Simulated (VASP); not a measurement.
# Si (P1) in VASP: single point with LDA

Aim: the single point of Si with LDA.

Program: VASP 6.6.1. These are calculated values, not measurements. Logs are shortened: lines on timing, memory, paths and dates and some standing lists are left out, and cuts for length are marked.

### 1 The cell of the first run

The typed cell holds 4 atoms: a = 3.871 Å, b = 3.799 Å, c = 6.373 Å, α = 89.20°, β = 90.24°, γ = 119.88°.

### 2 Single point, LDA (atoms moved at random and the cell strained at random)

File INCAR:

```
ALGO = Normal
EDIFF = 1E-7
ENCUT = 520
GGA = CA
ISIF = 2
ISMEAR = 0
LASPH = T
LCHARG = F
LREAL = F
LWAVE = F
NBANDS = 16
NELM = 80
PREC = Accurate
SIGMA = 0.03
```

File KPOINTS:

```
k-points
0
Gamma
  12 12 6
```

File POSCAR:

```
Si
1.0
    3.8712300675      0.0249892189     -0.0080210438
   -1.9139737354      3.2817813000      0.0266893300
   -0.0132681837      0.0433181779      6.3724753853
Si
4
Direct
    0.3324979686      0.6666080406      0.0670409330
    0.6937616931      0.3595126261      0.5783114299
    0.3387898723      0.6490736594      0.4234028947
    0.6349504660      0.3248056739      0.9312447424
```

Potentials or basis: VASP PAW LDA potentials, release 64 (Si).

Run with:

```bash
cat potpaw_LDA.64/Si/POTCAR > POTCAR
mpirun -np 1 vasp_std > vasp.out
```

OUTCAR:

```text
EDIFF = 1E-7
   ENCUT = 520
   GGA = CA
   ISIF = 2
   ISMEAR = 0
   LASPH = T
   LREAL = F
   NELM = 80
   PREC = Accurate

 ion  position               nearest neighbor table
   1  0.332  0.667  0.067-   3 2.27   4 2.32   4 2.32   4 2.50
   2  0.694  0.360  0.578-   4 2.26   3 2.35   3 2.38   3 2.55
   3  0.339  0.649  0.423-   1 2.27   2 2.35   2 2.38   2 2.55
   4  0.635  0.325  0.931-   2 2.26   1 2.32   1 2.32   1 2.50

  LATTYP: Found a triclinic cell.
 ALAT       =     3.7992231155
 B/A-ratio  =     1.0114295430
 C/A-ratio  =     1.6773525098
 COS(alpha) =     0.0096471442
 COS(beta)  =     0.0139453925
 COS(gamma) =     0.4867747055

  Lattice vectors:

 A1 = (   1.9139737354,  -3.2817813000,  -0.0266893300)
 A2 = (  -1.9572563321,  -3.3067705189,  -0.0186682862)
 A3 = (   0.0132681837,  -0.0433181779,  -6.3724753853)

Analysis of symmetry for initial positions (statically):
=====================================================================
 Subroutine PRICEL returns:
 Original cell was already a primitive cell.

 Routine SETGRP: Setting up the symmetry group for a
 triclinic supercell.

 Subroutine GETGRP returns: Found  1 space group operations
 (whereof  1 operations were pure point group operations)
 out of a pool of  2 trial point group operations.

The static configuration has the point symmetry C_1 .

Analysis of symmetry for dynamics (positions and initial velocities):
=====================================================================
 Subroutine PRICEL returns:
 Original cell was already a primitive cell.

 Routine SETGRP: Setting up the symmetry group for a
 triclinic supercell.

 Subroutine GETGRP returns: Found  1 space group operations
 (whereof  1 operations were pure point group operations)
 out of a pool of  2 trial point group operations.

The dynamic configuration has the point symmetry C_1 .

 Subroutine INISYM returns: Found  1 space group operations
 (whereof  1 operations are pure point group operations),
 and found     1 'primitive' translations

----------------------------------------------------------------------------------------

                                     Primitive cell

  volume of cell :      81.2599

  direct lattice vectors                    reciprocal lattice vectors
     3.871230067  0.024989219 -0.008021044     0.257345969  0.150091158 -0.000484453
[... 91 lines left out ...]
   LREAL  =      F    real-space projection
   EDIFFG = 0.1E-05   stopping-criterion for IOM
   NSW    =      0    number of steps for IOM
   IBRION =     -1    ionic relax: 0-MD 1-quasi-New 2-CG
   NFREE  =      0    steps in history (QN), initial steepest desc. (CG)
   ISIF   =      2    stress and relaxation
   ISYM   =      2    0-nonsym 1-usesym 2-fastsym
   POTIM  = 0.5000    time-step for ionic-motion
   TEBEG  =    0.0;   TEEND  =   0.0 temperature during run
   PSTRESS=    0.0 pullay stress
   NELECT =      16.0000    total number of electrons
   NUPDOWN=      -1.0000    fix difference up-down
   EMIN   =  10.00;   EMAX   =-10.00  energy-range for DOS
   EFERMI =   0.00;   METHOD = LEGACY
   ISMEAR =     0;   SIGMA  =   0.03  broadening in eV -4-tet -1-fermi 0-gaus
   EFERMI_NEDOS =   21; number of points for ismear=-14 and -15
   IALGO  =     38    algorithm
   IMIX   =      4    mixing-type and parameters
     AMIX     =   0.40;   BMIX     =  1.00
     AMIX_MAG =   1.60;   BMIX_MAG =  1.00
  volume/ion in A,a.u.               =      20.31       137.09
  Fermi-wavevector in a.u.,A,eV,Ry     =   0.952407  1.799789 12.341566  0.907080
  Thomas-Fermi vector in A             =   2.080967
   LORBIT       =      0    0 simple, 1 ext, 2 COOP (PROOUT), +10 PAW based schemes
   GGA     = CA    functional components
   LHFCALC =     F    Hartree Fock is set to
   AEXX    =    0.0000 exact exchange contribution
   IVDW    =     0    specifies the selected vdW correction
   LEPSILON=     F    determine dielectric tensor
   LRPA    =     F    only Hartree local field effects (RPA)
 non-spin polarized calculation
 Gauss-broadening in eV      SIGMA  =   0.03
  energy-cutoff  :      520.00
  volume of cell :       81.26
 maximum number of plane-waves:      2206
 NGX is ok and might be reduce to    30
   NGX = 15   NGY = 15   NGZ = 23

 number of electron      16.0000000 magnetization

 Free energy of the ion-electron system (eV)
  ---------------------------------------------------
  ext. energy  EPLUGINS =         0.00000000
  ---------------------------------------------------
  free energy    TOTEN  =       -23.38580159 eV

  energy without entropy =      -23.38559601  energy(sigma->0) =      -23.38569880

 E-fermi :   6.2290     XC(G=0):  -9.5562

 val. band max:        6.2234622438   @ k =   0.0833  -0.0833   0.1667
 cond. band min:       6.2341026658   @ k =   0.0000   0.4167   0.0000
 fundamental gap:      0.0106404220
 Fermi energy:         6.2289997917

 k-point     1 :       0.0000    0.0000    0.0000
  band No.  band energies     occupation
      1      -6.2869      2.00000
      2      -3.7803      2.00000
      3      -1.8388      2.00000
      4       4.2397      2.00000
      5       4.6255      2.00000
      6       4.8568      2.00000
[... 433 lines left out ...]
      3      -1.6761      2.00000
      4       0.7172      2.00000
      5       1.0315      2.00000
      6       1.9006      2.00000
[... 8 lines left out ...]
     15      11.8629      0.00000
     16      12.4781      0.00000

 [... further k-points ...]

------------------------ aborting loop because EDIFF is reached ----------------------------------------

  FORCE on cell =-STRESS in cart. coord.  units (eV):
  Direction    XX          YY          ZZ          XY          YZ          ZX
  --------------------------------------------------------------------------------------
  -------------------------------------------------------------------------------------
  Total       -2.3181467     -1.9489446      0.9743763     -1.1088202     -1.2458898     -0.4928454
  in kB      -45.7061948    -38.4267505     19.2114815    -21.8622715    -24.5648310     -9.7172838
  external PRESSURE =     -21.6404880 kB  Pullay stress =       0.0000000 kB

 VOLUME and BASIS-vectors are now :
 -----------------------------------------------------------------------------
  energy-cutoff  :      520.00
  volume of cell :       81.26
      direct lattice vectors                 reciprocal lattice vectors
     3.871230067  0.024989219 -0.008021044     0.257345969  0.150091158 -0.000484453
    -1.913973735  3.281781300  0.026689330    -0.001963953  0.303583982 -0.002067762
    -0.013268184  0.043318178  6.372475385     0.000332147 -0.001082557  0.156932941

 POSITION                                       TOTAL-FORCE (eV/Angst)
 -----------------------------------------------------------------------------------
      0.01042      2.19887      0.44234        -0.987716     -0.445061     -1.026276
      1.98994      1.22223      3.68931         0.065440     -1.013181     -2.091819
      0.06361      2.15692      2.71273        -0.095682      1.010380      1.910525
      1.82401      1.12215      5.93791         1.017958      0.447862      1.207570
 -----------------------------------------------------------------------------------
    total drift:                               -0.000050     -0.000071     -0.000002

  FREE ENERGIE OF THE ION-ELECTRON SYSTEM (eV)
  ---------------------------------------------------
  free  energy   TOTEN  =       -23.3858015882 eV

  energy  without entropy=      -23.3855960101  energy(sigma->0) =      -23.38569880
```

stdout:

```text
POSCAR found type information on POSCAR Si
 POSCAR found :  1 types and       4 ions
 scaLAPACK will be used
 LDA part: xc-table for (Slater(with rela. corr.)+CA(PZ))
 , standard interpolation
 POSCAR, INCAR and KPOINTS ok, starting setup
 FFT: planning ... GRIDC
 FFT: planning ... GRID_SOFT
 FFT: planning ... GRID
 WAVECAR not read
 entering main loop
```

Run time: 2.8 min. Hardware: 1 thread of Intel Xeon 6975P-C (Granite Rapids), shared host; peak memory 0.46 GiB.

What came out:

- Free energy: -23.3858 eV
- Pressure: -2.2 GPa
- Largest force: 2.325 eV/Å
- Band gap on the k mesh: zero (bands 8 and 9 overlap by 0.50 eV)

Forces in eV/Å, atoms in the order of the input:
```
Si  -0.988 -0.445 -1.026
Si   0.065 -1.013 -2.092
Si  -0.096  1.010  1.911
Si   1.018  0.448  1.208
```

Caveat: the cell differs from its parent crystal (atoms moved at random and the cell strained at random); the stress differs along the axes, from -5 to 2 GPa; semilocal functionals underestimate gaps, so a narrow gap can read as zero; forces of over 1 eV/Å act on the atoms, so gaps and moduli don't describe the material at rest.
